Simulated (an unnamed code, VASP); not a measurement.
# Ge (Germanium) in two plane-wave programs

Aim: how closely do two programs agree when they are given the same cell, functional and k mesh? The cell is taken from a series of runs on this material, whose earlier steps may have relaxed, scaled, displaced or heated it; both programs get it as it stands.

Program: the unnamed code. Level of theory: plane waves, with VASP 6.6.1 beside it; r2SCAN. Results are calculated unless marked as measured.

**1. The starting structure**

The structure is cubic, space group Fd-3m (No. 227). Conventional cell: a = 5.558 Å, b = 5.558 Å, c = 5.558 Å, α = 90.00°, β = 90.00°, γ = 90.00°. Nearest to Ge lie 4 Ge at 2.41 Å.

**2. VASP: zone-centre phonons, r2SCAN**

Second derivatives magnify differences that forces hide, and they need a tight electronic threshold.

Lines of VASP's logs that name or quote its potential files are left out.

INCAR

```
SYSTEM = Ge
PREC = Accurate
ENCUT = 550
EDIFF = 1E-08
NELM = 120
ISMEAR = 0
SIGMA = 0.02
LREAL = .FALSE.
ALGO = Normal
METAGGA = R2SCAN
LASPH = .TRUE.
NBANDS = 20
LORBIT = 11
LWAVE = .FALSE.
LCHARG = .FALSE.
ISIF = 2
ISYM = 2
IBRION = 6
NFREE = 2
POTIM = 0.015
NSW = 1
GGA_COMPAT = .FALSE.
EFERMI = MIDGAP
LMIXTAU = .TRUE.
KPAR = 2
```

POSCAR

```
Ge
1.0
   -0.0000641303      2.7789760896      2.7789760896
    2.7789760896     -0.0000641303      2.7789760896
    2.7789760896      2.7789760896     -0.0000641303
Ge
2
Direct
    0.4999892717      0.4999892717      0.4999892717
    0.7500107283      0.7500107283      0.7500107283
```

KPOINTS

```
Points of the shifted mesh
1728
Reciprocal
 0.0416666667  0.0416666667  0.0416666667 1
 0.0416666667  0.0416666667  0.1250000000 1
 0.0416666667  0.0416666667  0.2083333333 1
 0.0416666667  0.0416666667  0.2916666667 1
 0.0416666667  0.0416666667  0.3750000000 1
 0.0416666667  0.0416666667  0.4583333333 1
 0.0416666667  0.0416666667  0.5416666667 1
 0.0416666667  0.0416666667  0.6250000000 1
 0.0416666667  0.0416666667  0.7083333333 1
 0.0416666667  0.0416666667  0.7916666667 1
 0.0416666667  0.0416666667  0.8750000000 1
 0.0416666667  0.0416666667  0.9583333333 1
 0.0416666667  0.1250000000  0.0416666667 1
 0.0416666667  0.1250000000  0.1250000000 1
 0.0416666667  0.1250000000  0.2083333333 1
 0.0416666667  0.1250000000  0.2916666667 1
 0.0416666667  0.1250000000  0.3750000000 1
 0.0416666667  0.1250000000  0.4583333333 1
 0.0416666667  0.1250000000  0.5416666667 1
 0.0416666667  0.1250000000  0.6250000000 1
 0.0416666667  0.1250000000  0.7083333333 1
 0.0416666667  0.1250000000  0.7916666667 1
 0.0416666667  0.1250000000  0.8750000000 1
 0.0416666667  0.1250000000  0.9583333333 1
 0.0416666667  0.2083333333  0.0416666667 1
 0.0416666667  0.2083333333  0.1250000000 1
 0.0416666667  0.2083333333  0.2083333333 1
 0.0416666667  0.2083333333  0.2916666667 1
 0.0416666667  0.2083333333  0.3750000000 1
 0.0416666667  0.2083333333  0.4583333333 1
 0.0416666667  0.2083333333  0.5416666667 1
 0.0416666667  0.2083333333  0.6250000000 1
 0.0416666667  0.2083333333  0.7083333333 1
 0.0416666667  0.2083333333  0.7916666667 1
 0.0416666667  0.2083333333  0.8750000000 1
 0.0416666667  0.2083333333  0.9583333333 1
 0.0416666667  0.2916666667  0.0416666667 1
 0.0416666667  0.2916666667  0.1250000000 1
 0.0416666667  0.2916666667  0.2083333333 1
 0.0416666667  0.2916666667  0.2916666667 1
 0.0416666667  0.2916666667  0.3750000000 1
 0.0416666667  0.2916666667  0.4583333333 1
 0.0416666667  0.2916666667  0.5416666667 1
 0.0416666667  0.2916666667  0.6250000000 1
 0.0416666667  0.2916666667  0.7083333333 1
 0.0416666667  0.2916666667  0.7916666667 1
 0.0416666667  0.2916666667  0.8750000000 1
 0.0416666667  0.2916666667  0.9583333333 1
 0.0416666667  0.3750000000  0.0416666667 1
 0.0416666667  0.3750000000  0.1250000000 1
 0.0416666667  0.3750000000  0.2083333333 1
 0.0416666667  0.3750000000  0.2916666667 1
 0.0416666667  0.3750000000  0.3750000000 1
 0.0416666667  0.3750000000  0.4583333333 1
 0.0416666667  0.3750000000  0.5416666667 1
 0.0416666667  0.3750000000  0.6250000000 1
 0.0416666667  0.3750000000  0.7083333333 1
 0.0416666667  0.3750000000  0.7916666667 1
 0.0416666667  0.3750000000  0.8750000000 1
 0.0416666667  0.3750000000  0.9583333333 1
 0.0416666667  0.4583333333  0.0416666667 1
 0.0416666667  0.4583333333  0.1250000000 1
 0.0416666667  0.4583333333  0.2083333333 1
 0.0416666667  0.4583333333  0.2916666667 1
 0.0416666667  0.4583333333  0.3750000000 1
 0.0416666667  0.4583333333  0.4583333333 1
 0.0416666667  0.4583333333  0.5416666667 1
 0.0416666667  0.4583333333  0.6250000000 1
 0.0416666667  0.4583333333  0.7083333333 1
 0.0416666667  0.4583333333  0.7916666667 1
 0.0416666667  0.4583333333  0.8750000000 1
 0.0416666667  0.4583333333  0.9583333333 1
 0.0416666667  0.5416666667  0.0416666667 1
 0.0416666667  0.5416666667  0.1250000000 1
 0.0416666667  0.5416666667  0.2083333333 1
 0.0416666667  0.5416666667  0.2916666667 1
 0.0416666667  0.5416666667  0.3750000000 1
 0.0416666667  0.5416666667  0.4583333333 1
 0.0416666667  0.5416666667  0.5416666667 1
 0.0416666667  0.5416666667  0.6250000000 1
 0.0416666667  0.5416666667  0.7083333333 1
 0.0416666667  0.5416666667  0.7916666667 1
 0.0416666667  0.5416666667  0.8750000000 1
 0.0416666667  0.5416666667  0.9583333333 1
 0.0416666667  0.6250000000  0.0416666667 1
 0.0416666667  0.6250000000  0.1250000000 1
 0.0416666667  0.6250000000  0.2083333333 1
 0.0416666667  0.6250000000  0.2916666667 1
 0.0416666667  0.6250000000  0.3750000000 1
 0.0416666667  0.6250000000  0.4583333333 1
 0.0416666667  0.6250000000  0.5416666667 1
 0.0416666667  0.6250000000  0.6250000000 1
 0.0416666667  0.6250000000  0.7083333333 1
 0.0416666667  0.6250000000  0.7916666667 1
 0.0416666667  0.6250000000  0.8750000000 1
 0.0416666667  0.6250000000  0.9583333333 1
 0.0416666667  0.7083333333  0.0416666667 1
 0.0416666667  0.7083333333  0.1250000000 1
 0.0416666667  0.7083333333  0.2083333333 1
 0.0416666667  0.7083333333  0.2916666667 1
 0.0416666667  0.7083333333  0.3750000000 1
 0.0416666667  0.7083333333  0.4583333333 1
 0.0416666667  0.7083333333  0.5416666667 1
 0.0416666667  0.7083333333  0.6250000000 1
 0.0416666667  0.7083333333  0.7083333333 1
 0.0416666667  0.7083333333  0.7916666667 1
 0.0416666667  0.7083333333  0.8750000000 1
 0.0416666667  0.7083333333  0.9583333333 1
 0.0416666667  0.7916666667  0.0416666667 1
 0.0416666667  0.7916666667  0.1250000000 1
 0.0416666667  0.7916666667  0.2083333333 1
 0.0416666667  0.7916666667  0.2916666667 1
[... 1390 lines left out ...]
 0.8750000000  0.4583333333  0.1250000000 1
 0.8750000000  0.4583333333  0.2083333333 1
 0.8750000000  0.4583333333  0.2916666667 1
 0.8750000000  0.4583333333  0.3750000000 1
 0.8750000000  0.4583333333  0.4583333333 1
 0.8750000000  0.4583333333  0.5416666667 1
 0.8750000000  0.4583333333  0.6250000000 1
 0.8750000000  0.4583333333  0.7083333333 1
 0.8750000000  0.4583333333  0.7916666667 1
 0.8750000000  0.4583333333  0.8750000000 1
 0.8750000000  0.4583333333  0.9583333333 1
 0.8750000000  0.5416666667  0.0416666667 1
 0.8750000000  0.5416666667  0.1250000000 1
 0.8750000000  0.5416666667  0.2083333333 1
 0.8750000000  0.5416666667  0.2916666667 1
 0.8750000000  0.5416666667  0.3750000000 1
 0.8750000000  0.5416666667  0.4583333333 1
 0.8750000000  0.5416666667  0.5416666667 1
 0.8750000000  0.5416666667  0.6250000000 1
 0.8750000000  0.5416666667  0.7083333333 1
 0.8750000000  0.5416666667  0.7916666667 1
 0.8750000000  0.5416666667  0.8750000000 1
 0.8750000000  0.5416666667  0.9583333333 1
 0.8750000000  0.6250000000  0.0416666667 1
 0.8750000000  0.6250000000  0.1250000000 1
 0.8750000000  0.6250000000  0.2083333333 1
 0.8750000000  0.6250000000  0.2916666667 1
 0.8750000000  0.6250000000  0.3750000000 1
 0.8750000000  0.6250000000  0.4583333333 1
 0.8750000000  0.6250000000  0.5416666667 1
 0.8750000000  0.6250000000  0.6250000000 1
 0.8750000000  0.6250000000  0.7083333333 1
 0.8750000000  0.6250000000  0.7916666667 1
 0.8750000000  0.6250000000  0.8750000000 1
 0.8750000000  0.6250000000  0.9583333333 1
 0.8750000000  0.7083333333  0.0416666667 1
 0.8750000000  0.7083333333  0.1250000000 1
 0.8750000000  0.7083333333  0.2083333333 1
 0.8750000000  0.7083333333  0.2916666667 1
 0.8750000000  0.7083333333  0.3750000000 1
 0.8750000000  0.7083333333  0.4583333333 1
 0.8750000000  0.7083333333  0.5416666667 1
 0.8750000000  0.7083333333  0.6250000000 1
 0.8750000000  0.7083333333  0.7083333333 1
 0.8750000000  0.7083333333  0.7916666667 1
 0.8750000000  0.7083333333  0.8750000000 1
 0.8750000000  0.7083333333  0.9583333333 1
 0.8750000000  0.7916666667  0.0416666667 1
 0.8750000000  0.7916666667  0.1250000000 1
 0.8750000000  0.7916666667  0.2083333333 1
 0.8750000000  0.7916666667  0.2916666667 1
 0.8750000000  0.7916666667  0.3750000000 1
 0.8750000000  0.7916666667  0.4583333333 1
 0.8750000000  0.7916666667  0.5416666667 1
 0.8750000000  0.7916666667  0.6250000000 1
 0.8750000000  0.7916666667  0.7083333333 1
 0.8750000000  0.7916666667  0.7916666667 1
 0.8750000000  0.7916666667  0.8750000000 1
 0.8750000000  0.7916666667  0.9583333333 1
 0.8750000000  0.8750000000  0.0416666667 1
 0.8750000000  0.8750000000  0.1250000000 1
 0.8750000000  0.8750000000  0.2083333333 1
 0.8750000000  0.8750000000  0.2916666667 1
 0.8750000000  0.8750000000  0.3750000000 1
 0.8750000000  0.8750000000  0.4583333333 1
 0.8750000000  0.8750000000  0.5416666667 1
 0.8750000000  0.8750000000  0.6250000000 1
 0.8750000000  0.8750000000  0.7083333333 1
 0.8750000000  0.8750000000  0.7916666667 1
 0.8750000000  0.8750000000  0.8750000000 1
 0.8750000000  0.8750000000  0.9583333333 1
 0.8750000000  0.9583333333  0.0416666667 1
 0.8750000000  0.9583333333  0.1250000000 1
 0.8750000000  0.9583333333  0.2083333333 1
 0.8750000000  0.9583333333  0.2916666667 1
 0.8750000000  0.9583333333  0.3750000000 1
 0.8750000000  0.9583333333  0.4583333333 1
 0.8750000000  0.9583333333  0.5416666667 1
 0.8750000000  0.9583333333  0.6250000000 1
 0.8750000000  0.9583333333  0.7083333333 1
 0.8750000000  0.9583333333  0.7916666667 1
 0.8750000000  0.9583333333  0.8750000000 1
 0.8750000000  0.9583333333  0.9583333333 1
 0.9583333333  0.0416666667  0.0416666667 1
 0.9583333333  0.0416666667  0.1250000000 1
 0.9583333333  0.0416666667  0.2083333333 1
 0.9583333333  0.0416666667  0.2916666667 1
 0.9583333333  0.0416666667  0.3750000000 1
 0.9583333333  0.0416666667  0.4583333333 1
 0.9583333333  0.0416666667  0.5416666667 1
 0.9583333333  0.0416666667  0.6250000000 1
 0.9583333333  0.0416666667  0.7083333333 1
 0.9583333333  0.0416666667  0.7916666667 1
 0.9583333333  0.0416666667  0.8750000000 1
 0.9583333333  0.0416666667  0.9583333333 1
 0.9583333333  0.1250000000  0.0416666667 1
 0.9583333333  0.1250000000  0.1250000000 1
 0.9583333333  0.1250000000  0.2083333333 1
 0.9583333333  0.1250000000  0.2916666667 1
 0.9583333333  0.1250000000  0.3750000000 1
 0.9583333333  0.1250000000  0.4583333333 1
 0.9583333333  0.1250000000  0.5416666667 1
 0.9583333333  0.1250000000  0.6250000000 1
 0.9583333333  0.1250000000  0.7083333333 1
 0.9583333333  0.1250000000  0.7916666667 1
 0.9583333333  0.1250000000  0.8750000000 1
 0.9583333333  0.1250000000  0.9583333333 1
 0.9583333333  0.2083333333  0.0416666667 1
 0.9583333333  0.2083333333  0.1250000000 1
 0.9583333333  0.2083333333  0.2083333333 1
 0.9583333333  0.2083333333  0.2916666667 1
 0.9583333333  0.2083333333  0.3750000000 1
 0.9583333333  0.2083333333  0.4583333333 1
 0.9583333333  0.2083333333  0.5416666667 1
 0.9583333333  0.2083333333  0.6250000000 1
 0.9583333333  0.2083333333  0.7083333333 1
 0.9583333333  0.2083333333  0.7916666667 1
 0.9583333333  0.2083333333  0.8750000000 1
 0.9583333333  0.2083333333  0.9583333333 1
 0.9583333333  0.2916666667  0.0416666667 1
 0.9583333333  0.2916666667  0.1250000000 1
 0.9583333333  0.2916666667  0.2083333333 1
 0.9583333333  0.2916666667  0.2916666667 1
 0.9583333333  0.2916666667  0.3750000000 1
 0.9583333333  0.2916666667  0.4583333333 1
 0.9583333333  0.2916666667  0.5416666667 1
 0.9583333333  0.2916666667  0.6250000000 1
 0.9583333333  0.2916666667  0.7083333333 1
 0.9583333333  0.2916666667  0.7916666667 1
 0.9583333333  0.2916666667  0.8750000000 1
 0.9583333333  0.2916666667  0.9583333333 1
 0.9583333333  0.3750000000  0.0416666667 1
 0.9583333333  0.3750000000  0.1250000000 1
 0.9583333333  0.3750000000  0.2083333333 1
 0.9583333333  0.3750000000  0.2916666667 1
 0.9583333333  0.3750000000  0.3750000000 1
 0.9583333333  0.3750000000  0.4583333333 1
 0.9583333333  0.3750000000  0.5416666667 1
 0.9583333333  0.3750000000  0.6250000000 1
 0.9583333333  0.3750000000  0.7083333333 1
 0.9583333333  0.3750000000  0.7916666667 1
 0.9583333333  0.3750000000  0.8750000000 1
 0.9583333333  0.3750000000  0.9583333333 1
 0.9583333333  0.4583333333  0.0416666667 1
 0.9583333333  0.4583333333  0.1250000000 1
 0.9583333333  0.4583333333  0.2083333333 1
 0.9583333333  0.4583333333  0.2916666667 1
 0.9583333333  0.4583333333  0.3750000000 1
 0.9583333333  0.4583333333  0.4583333333 1
 0.9583333333  0.4583333333  0.5416666667 1
 0.9583333333  0.4583333333  0.6250000000 1
 0.9583333333  0.4583333333  0.7083333333 1
 0.9583333333  0.4583333333  0.7916666667 1
 0.9583333333  0.4583333333  0.8750000000 1
 0.9583333333  0.4583333333  0.9583333333 1
 0.9583333333  0.5416666667  0.0416666667 1
 0.9583333333  0.5416666667  0.1250000000 1
 0.9583333333  0.5416666667  0.2083333333 1
 0.9583333333  0.5416666667  0.2916666667 1
 0.9583333333  0.5416666667  0.3750000000 1
 0.9583333333  0.5416666667  0.4583333333 1
 0.9583333333  0.5416666667  0.5416666667 1
 0.9583333333  0.5416666667  0.6250000000 1
 0.9583333333  0.5416666667  0.7083333333 1
 0.9583333333  0.5416666667  0.7916666667 1
 0.9583333333  0.5416666667  0.8750000000 1
 0.9583333333  0.5416666667  0.9583333333 1
 0.9583333333  0.6250000000  0.0416666667 1
 0.9583333333  0.6250000000  0.1250000000 1
 0.9583333333  0.6250000000  0.2083333333 1
 0.9583333333  0.6250000000  0.2916666667 1
 0.9583333333  0.6250000000  0.3750000000 1
 0.9583333333  0.6250000000  0.4583333333 1
 0.9583333333  0.6250000000  0.5416666667 1
 0.9583333333  0.6250000000  0.6250000000 1
 0.9583333333  0.6250000000  0.7083333333 1
 0.9583333333  0.6250000000  0.7916666667 1
 0.9583333333  0.6250000000  0.8750000000 1
 0.9583333333  0.6250000000  0.9583333333 1
 0.9583333333  0.7083333333  0.0416666667 1
 0.9583333333  0.7083333333  0.1250000000 1
 0.9583333333  0.7083333333  0.2083333333 1
 0.9583333333  0.7083333333  0.2916666667 1
 0.9583333333  0.7083333333  0.3750000000 1
 0.9583333333  0.7083333333  0.4583333333 1
 0.9583333333  0.7083333333  0.5416666667 1
 0.9583333333  0.7083333333  0.6250000000 1
 0.9583333333  0.7083333333  0.7083333333 1
 0.9583333333  0.7083333333  0.7916666667 1
 0.9583333333  0.7083333333  0.8750000000 1
 0.9583333333  0.7083333333  0.9583333333 1
 0.9583333333  0.7916666667  0.0416666667 1
 0.9583333333  0.7916666667  0.1250000000 1
 0.9583333333  0.7916666667  0.2083333333 1
 0.9583333333  0.7916666667  0.2916666667 1
 0.9583333333  0.7916666667  0.3750000000 1
 0.9583333333  0.7916666667  0.4583333333 1
 0.9583333333  0.7916666667  0.5416666667 1
 0.9583333333  0.7916666667  0.6250000000 1
 0.9583333333  0.7916666667  0.7083333333 1
 0.9583333333  0.7916666667  0.7916666667 1
 0.9583333333  0.7916666667  0.8750000000 1
 0.9583333333  0.7916666667  0.9583333333 1
 0.9583333333  0.8750000000  0.0416666667 1
 0.9583333333  0.8750000000  0.1250000000 1
 0.9583333333  0.8750000000  0.2083333333 1
 0.9583333333  0.8750000000  0.2916666667 1
 0.9583333333  0.8750000000  0.3750000000 1
 0.9583333333  0.8750000000  0.4583333333 1
 0.9583333333  0.8750000000  0.5416666667 1
 0.9583333333  0.8750000000  0.6250000000 1
 0.9583333333  0.8750000000  0.7083333333 1
 0.9583333333  0.8750000000  0.7916666667 1
 0.9583333333  0.8750000000  0.8750000000 1
 0.9583333333  0.8750000000  0.9583333333 1
 0.9583333333  0.9583333333  0.0416666667 1
 0.9583333333  0.9583333333  0.1250000000 1
 0.9583333333  0.9583333333  0.2083333333 1
 0.9583333333  0.9583333333  0.2916666667 1
 0.9583333333  0.9583333333  0.3750000000 1
 0.9583333333  0.9583333333  0.4583333333 1
 0.9583333333  0.9583333333  0.5416666667 1
 0.9583333333  0.9583333333  0.6250000000 1
 0.9583333333  0.9583333333  0.7083333333 1
 0.9583333333  0.9583333333  0.7916666667 1
 0.9583333333  0.9583333333  0.8750000000 1
 0.9583333333  0.9583333333  0.9583333333 1
```

The projector-augmented-wave data sets are Ge_d (PBE family, release 64).

The run is started by

```console
$ mpirun -np 2 vasp_std
```

Numbers of over 12 decimals in the logs are rounded to 6 here.

Log:

```text
[banner, memory and clock lines left out]
running    2 mpi-ranks, on    1 nodes
[...]
|                                                                             |
|               ----> ADVICE to this user running VASP <----                  |
|                                                                             |
|     You enforced a specific xc type in the INCAR file but a different       |
|     [... a line on the potential file left out ...]
|     I HOPE YOU KNOW WHAT YOU ARE DOING!                                     |
|                                                                             |

 LDA part: xc-table for (None), standard interpolation
 POSCAR, INCAR and KPOINTS ok, starting setup
[...]
entering main loop
       N       E                     dE             d eps       ncg     rms          rms(c)
DAV:   1     0.171331617519E+03    0.17133E+03   -0.15753E+04 74804   0.414E+03
DAV:   2    -0.354053194107E+01   -0.17487E+03   -0.16997E+03 69240   0.629E+02
DAV:   3    -0.295281000725E+02   -0.25988E+02   -0.25779E+02 77564   0.151E+02
DAV:   4    -0.303684528411E+02   -0.84035E+00   -0.83967E+00 78528   0.319E+01
DAV:   5    -0.303823976349E+02   -0.13945E-01   -0.13944E-01 77036   0.445E+00    0.360E+00
DAV:   6    -0.277082976488E+02    0.26741E+01   -0.34894E-01 78768   0.106E+01    0.209E+00
DAV:   7    -0.280783256789E+02   -0.37003E+00   -0.34558E-01 92656   0.894E+00    0.353E-01
DAV:   8    -0.277024289279E+02    0.37590E+00   -0.10280E-01 88096   0.499E+00    0.134E-01
[...]
DAV:  21    -0.277012945990E+02    0.65595E-07   -0.46024E-08 56748   0.198E-03    0.416E-04
DAV:  22    -0.277012946898E+02   -0.90770E-07   -0.15754E-09 48432   0.523E-04    0.208E-04
DAV:  23    -0.277012947418E+02   -0.51986E-07   -0.72604E-10 39016   0.272E-04    0.410E-05
DAV:  24    -0.277012947460E+02   -0.42364E-08   -0.23126E-10 36792   0.165E-04
   1 F= -.27701295E+02 E0= -.27701295E+02  d E =-.167653-134
 Found     1 degrees of freedom:
 Finite differences POTIM= 0.01500 DOF=   1
[...]
N       E                     dE             d eps       ncg     rms          rms(c)
DAV:   1    -0.276980690082E+02    0.32257E-02   -0.10022E+00 77032   0.843E+00    0.608E-02
DAV:   2    -0.276996772715E+02   -0.16083E-02   -0.12221E-02 72384   0.124E+00    0.338E-02
DAV:   3    -0.276995812873E+02    0.95984E-04   -0.55872E-04 75492   0.251E-01    0.135E-02
DAV:   4    -0.276994539597E+02    0.12733E-03   -0.60847E-04 69516   0.183E-01    0.299E-03
DAV:   5    -0.276997123355E+02   -0.25838E-03   -0.37247E-04 69412   0.127E-01    0.245E-03
DAV:   6    -0.276997602736E+02   -0.47938E-04   -0.20524E-05 72464   0.300E-02    0.127E-03
DAV:   7    -0.276997612949E+02   -0.10213E-05   -0.10823E-06 79148   0.832E-03    0.391E-04
DAV:   8    -0.276997616950E+02   -0.40010E-06   -0.91719E-07 71400   0.936E-03    0.165E-04
DAV:   9    -0.276997620448E+02   -0.34987E-06   -0.14000E-07 58360   0.398E-03    0.934E-05
DAV:  10    -0.276997620629E+02   -0.18045E-07   -0.10167E-07 57644   0.231E-03    0.401E-05
DAV:  11    -0.276997620760E+02   -0.13110E-07   -0.13694E-08 59388   0.104E-03    0.199E-05
DAV:  12    -0.276997620814E+02   -0.54461E-08   -0.15079E-09 45484   0.382E-04
   2 F= -.27699762E+02 E0= -.27699762E+02  d E =-.970184-116
 Finite differences progress:
  Degree of freedom:   1/  1
  Displacement:        1/  2
  Total:               1/  2
[...]
N       E                     dE             d eps       ncg     rms          rms(c)
DAV:   1    -0.276927096358E+02    0.70524E-02   -0.40394E+00 77008   0.171E+01    0.122E-01
DAV:   2    -0.276994145871E+02   -0.67050E-02   -0.51566E-02 72360   0.246E+00    0.675E-02
DAV:   3    -0.276990850671E+02    0.32952E-03   -0.22521E-03 76032   0.508E-01    0.280E-02
DAV:   4    -0.276984848232E+02    0.60024E-03   -0.24025E-03 69428   0.367E-01    0.597E-03
DAV:   5    -0.276995835482E+02   -0.10987E-02   -0.14754E-03 69412   0.254E-01    0.483E-03
DAV:   6    -0.276997450570E+02   -0.16151E-03   -0.58814E-05 73840   0.514E-02    0.290E-03
DAV:   7    -0.276997523176E+02   -0.72606E-05   -0.48007E-06 78112   0.170E-02    0.753E-04
DAV:   8    -0.276997575886E+02   -0.52710E-05   -0.60027E-06 70920   0.227E-02    0.347E-04
DAV:   9    -0.276997587083E+02   -0.11197E-05   -0.51041E-07 73040   0.734E-03    0.177E-04
DAV:  10    -0.276997589067E+02   -0.19841E-06   -0.51420E-07 71012   0.448E-03    0.712E-05
DAV:  11    -0.276997589579E+02   -0.51165E-07   -0.54423E-08 59604   0.182E-03    0.427E-05
DAV:  12    -0.276997589759E+02   -0.18018E-07   -0.43504E-09 59288   0.732E-04    0.133E-05
DAV:  13    -0.276997589755E+02    0.42746E-09   -0.19811E-09 43244   0.418E-04
   3 F= -.27699759E+02 E0= -.27699759E+02  d E =-.266454-116
 Finite differences progress:
  Degree of freedom:   1/  1
  Displacement:        2/  2
  Total:               2/  2
```

[end of part 1 of 2]

[Lines on the potential files, build, host, timing and source positions are cut from VASP's logs without a mark.]

[Logs are printed without paths, hosts, clocks, repeated set-up lines and the standing remarks that a program may print on its own settings, such as how far it seeks lower states.]

[Hosts, paths, dates, database ids (printed as entryN), source tags and the programs' standing remarks are cut or masked in the printed files.]

[VASP runs that did not converge can be left out without a line of their own.]
